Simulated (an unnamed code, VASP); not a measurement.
# BPO4: VASP beside the unnamed code, part 3 of 3

Aim: how closely do two programs agree when they are given the same cell, functional and k mesh? Of the first pair: The cell is taken from a series of runs on this material, whose earlier steps may have relaxed, scaled, displaced or heated it; both programs get it as it stands.

VASP 6.6.1 and the unnamed code.

So far: Set-up; the unnamed code: relaxation of cell and atoms, PBEsol with D3(BJ); VASP: relaxation of cell and atoms, PBEsol with D3(BJ); Side by side.

### Step 5. VASP: relaxation of cell and atoms, BLYP

Level of this step: BLYP; plane waves and PAW (B, P, O) (VASP).

The relaxed volume is the usual yardstick between codes: in a stiff, nearly cubic crystal its relative difference is about their pressure difference at one cell divided by the bulk modulus.

INCAR

```
SYSTEM = BPO4
PREC = Accurate
ENCUT = 600
EDIFF = 1E-07
NELM = 120
ISMEAR = 0
SIGMA = 0.02
LREAL = .FALSE.
ALGO = Normal
GGA = B5
ALDAX = 1
AGGAX = 1
AGGAC = 1
ALDAC = 0
NBANDS = 66
LORBIT = 11
LWAVE = .FALSE.
LCHARG = .FALSE.
ISIF = 3
IBRION = 2
NSW = 80
EDIFFG = -0.005
LASPH = .TRUE.
GGA_COMPAT = .FALSE.
NELMIN = 4
EFERMI = MIDGAP
KPAR = 4
```

POSCAR

```
BPO4
1.0
    4.5824440804      0.0000000000      0.0000000000
   -2.2912220402      3.9685126454      0.0000000000
    0.0000000000      0.0000000000     10.1153406351
B P O
3 3 12
Direct
    0.4718726499      0.0000000143      0.3333333333
    1.0000000000      0.4718726642      0.6666666667
    0.5281273501      0.5281273644      0.0000000000
    0.4709566817      0.0000000143      0.8333333333
    1.0000000000      0.4709566960      0.1666666667
    0.5290433183      0.5290433326      0.5000000000
    0.4075492814      0.2713498424      0.8939993536
    0.7286501719      0.1361994676      0.2273326869
    0.8638005467      0.5924507329      0.5606660203
    0.2713498281      0.4075492957      0.1060006464
    0.1361994533      0.7286501862      0.7726673131
    0.5924507186      0.8638005610      0.4393339797
    0.4091032722      0.2608021099      0.3895570575
    0.7391979044      0.1483011910      0.7228903908
    0.8516988233      0.5908967421      0.0562237242
    0.2608020956      0.4091032865      0.6104429425
    0.1483011766      0.7391979187      0.2771096092
    0.5908967278      0.8516988376      0.9437762758
```

KPOINTS

```
Automatic mesh
0
Gamma
6 6 2
0 0 0
```

The projector-augmented-wave data sets are B, P and O (PBE family, release 64).

On the command line:

```bash
mpirun -np 4 vasp_std
```

Numbers of over 12 decimals in the logs are rounded to 6 here.

The program printed:

```text
[banner, memory and clock lines left out]
running    4 mpi-ranks, on    1 nodes
[...]
[... a notice as in an earlier step ...]

 [... a notice as in an earlier step ...]

 LDA part: xc-table for (Slater(with rela. corr.)+VWN5), standard interpolation
 POSCAR, INCAR and KPOINTS ok, starting setup
[...]
entering main loop
       N       E                     dE             d eps       ncg     rms          rms(c)
DAV:   1     0.652135850791E+03    0.65214E+03   -0.57333E+04  1848   0.156E+03
DAV:   2    -0.104771333536E+03   -0.75691E+03   -0.73430E+03  2224   0.356E+02
DAV:   3    -0.146546595555E+03   -0.41775E+02   -0.41500E+02  2344   0.851E+01
DAV:   4    -0.147094952115E+03   -0.54836E+00   -0.54703E+00  2256   0.106E+01
[...]
DAV:  12    -0.130260643826E+03   -0.67771E-06   -0.10513E-05  2248   0.152E-02    0.141E-02
DAV:  13    -0.130260645410E+03   -0.15839E-05   -0.30499E-06  2128   0.840E-03    0.137E-03
DAV:  14    -0.130260645491E+03   -0.80838E-07   -0.11131E-07  1632   0.229E-03
   1 F= -.13026065E+03 E0= -.13026065E+03  d E =-.130261E+03
[... from here on, the cycles between the ionic steps are left out ...]
   2 F= -.13026061E+03 E0= -.13026061E+03  d E =0.387169E-04
   3 F= -.13026068E+03 E0= -.13026068E+03  d E =-.393548E-04
   4 F= -.13026068E+03 E0= -.13026068E+03  d E =-.389015E-04
   5 F= -.13026068E+03 E0= -.13026068E+03  d E =0.434340E-05
   6 F= -.13026069E+03 E0= -.13026069E+03  d E =-.339981E-05
[...]
reached required accuracy - stopping structural energy minimisation
```

Parts of OUTCAR (step 5):

```text
  Total       -0.0042617     -0.0042617     -0.0056051      0.0000000      0.0000000      0.0000000
  in kB       -0.0371407     -0.0371407     -0.0488487      0.0000000      0.0000000      0.0000000
  external PRESSURE =      -0.0410434 kB  Pullay stress =       0.0000000 kB

 POSITION                                       TOTAL-FORCE (eV/Angst)
 -----------------------------------------------------------------------------------
      2.16198      0.00000      3.37106         0.001444     -0.000000     -0.000000
     -1.08099      1.87233      6.74212        -0.000722      0.001251     -0.000000
      1.20978      2.09539     -0.00000        -0.000722     -0.001251     -0.000000
      2.15772      0.00000      8.42765        -0.000452     -0.000000     -0.000000
     -1.07886      1.86864      1.68553         0.000226     -0.000392     -0.000000
      1.21190      2.09908      5.05659         0.000226      0.000392     -0.000000
      1.24556      1.07661      9.04123        -0.003660     -0.001101     -0.000978
      3.02638      0.54038      2.29911         0.002783     -0.002619     -0.000978
      2.60036      2.35073      5.67017         0.000876      0.003720     -0.000978
      0.30960      1.61699      1.07195         0.000876     -0.003720      0.000978
     -1.04521      2.89111      7.81406        -0.003660      0.001101      0.000978
      0.73561      3.42735      4.44300         0.002783      0.002619      0.000978
      1.27695      1.03475      3.93967        -0.001645      0.000014     -0.001165
      3.04693      0.58849      7.31073         0.000811     -0.001432     -0.001165
[...]
-----------------------------------------------------------------------------------
    total drift:                                0.000288     -0.000240     -0.000046

  FREE ENERGIE OF THE ION-ELECTRON SYSTEM (eV)
  ---------------------------------------------------
  free  energy   TOTEN  =      -130.2606877925 eV

  energy  without entropy=     -130.2606877925  energy(sigma->0) =     -130.26068779

[... 2 parts as in an earlier step ...]

[... 2 further parts left out ...]
[key lines of the parts left out:]
E-fermi :   5.2887
```

### Step 6. The unnamed code: relaxation of cell and atoms, BLYP

Its own start cell and the same functional (in two slightly different forms), mesh and smearing now go to the unnamed code, which takes its cutoff from its data sets.

The two relaxations start from unlike cells of this crystal, so only their ends are compared.

input.yaml

```yaml
crystal:
  lattice:
    - [4.4605, 0.0, 0.0]
    - [-2.23025, 3.8629063136, 0.0]
    - [0.0, 0.0, 9.9]
  atoms:
    - { symbol: B, position: [0.4638, 0.0, 0.3333333333] }
    - { symbol: B, position: [0.0, 0.4638, 0.6666666667] }
    - { symbol: B, position: [0.5362, 0.5362, 0.0] }
    - { symbol: P, position: [0.4639, 0.0, 0.8333333333] }
    - { symbol: P, position: [0.0, 0.4639, 0.1666666667] }
    - { symbol: P, position: [0.5361, 0.5361, 0.5] }
    - { symbol: O, position: [0.4052, 0.282, 0.88939] }
    - { symbol: O, position: [0.718, 0.1232, 0.2227233333] }
    - { symbol: O, position: [0.8768, 0.5948, 0.5560566667] }
    - { symbol: O, position: [0.282, 0.4052, 0.11061] }
    - { symbol: O, position: [0.1232, 0.718, 0.7772766667] }
    - { symbol: O, position: [0.5948, 0.8768, 0.4439433333] }
    - { symbol: O, position: [0.4069, 0.2715, 0.3849] }
    - { symbol: O, position: [0.7285, 0.1354, 0.7182333333] }
    - { symbol: O, position: [0.8646, 0.5931, 0.0515666667] }
    - { symbol: O, position: [0.2715, 0.4069, 0.6151] }
    - { symbol: O, position: [0.1354, 0.7285, 0.2817666667] }
    - { symbol: O, position: [0.5931, 0.8646, 0.9484333333] }
kpoints:
  mp_grid: { grid: [6, 6, 2] }
hamiltonian:
  xc: blyp
scf:
  occupations: { method: gaussian, width: 0.02 }
output:
  forces: true
  stress: true
  eigenvalues: true
relax:
  adjacent_minimum: "off"
  f_tol: 0.005
  max_steps: 60
  cell: { stress_tol: 0.03 }
```

On the command line:

```bash
dft run input.yaml --threads 4 --pin off --max-ram 16384MiB --backend cpu --events-out ev --progress --plain --runs-dir out
```

The program printed:

```text
[...]
Crystal: 18 atoms, lattice volume = 170.582 Å³
Basis set: ecut = 420 eV, 3351 PW (Γ), exchange–correlation on 60×60×144 points (8 copies of the dense FFT grid, shifted against one another)
Bands: 66, of which v1, the nominal top of the filled ones, is band 48 counted from 1 (47 counted from 0)
Symmetry: 6 space group operations
[...]
- { symbol: O, position: [0.135668, 0.728636, 0.772718] }
    - { symbol: O, position: [0.592968, 0.864332, 0.439385] }
    - { symbol: O, position: [0.408881, 0.260646, 0.389391] }
    - { symbol: O, position: [0.739354, 0.148235, 0.722724] }
    - { symbol: O, position: [0.851765, 0.591119, 0.056057] }
    - { symbol: O, position: [0.260646, 0.408881, 0.610609] }
    - { symbol: O, position: [0.148235, 0.739354, 0.277276] }
    - { symbol: O, position: [0.591119, 0.851765, 0.943943] }
[key lines of the parts left out:]
SCF converged after 4 iterations
Free energy (F): -9591.196806 eV
Fermi energy:    7.461320 eV
P = ⅓ Tr σ = 0.0046 GPa (0.046 kbar)
```

It took 73 s on 4 threads of Arm Neoverse V1, shared host; peak memory 0.63 GiB.

### Step 7. Side by side

What differs besides the data sets and the points named for the pairs above, as far as they apply: VASP's log shows a relativistic correction to its local exchange, the unnamed code's none. Total energies have different zeros and are not compared.

Both answers:

```
                                         quantity  unnamed   VASP  difference
                                      volume (Å³)  184.33  183.84     +0.27 %
edge a after relaxation, in the typed setting (Å)   4.586   4.582     +0.10 %
edge c after relaxation, in the typed setting (Å)  10.119  10.113     +0.06 %
```

### Step 8. What came out

| Property | Result |
| --- | --- |
| difference in volume (relaxation of cell and atoms, PBEsol with D3(BJ)) | 0.13 % |
| difference in volume (relaxation of cell and atoms, BLYP) | 0.27 % |

**Reading.** The difference in volume is 0.27 % (relaxation of cell and atoms, BLYP), within the 1.2 % picked in this series as the mark of a large difference, as far as the stopping tolerances let one tell. 2 further pairs of this series are not shown here. How closely two codes agree says nothing of how well the functional describes the real material.

[Lines on the potential files, build, host, timing and source positions are cut from VASP's logs without a mark.]

[Logs are printed without paths, hosts, clocks, repeated set-up lines and the standing remarks that a program may print on its own settings, such as how far it seeks lower states.]

[Hosts, paths, dates, database ids (printed as entryN), source tags and the programs' standing remarks are cut or masked in the printed files.]

[VASP runs that did not converge can be left out without a line of their own.]
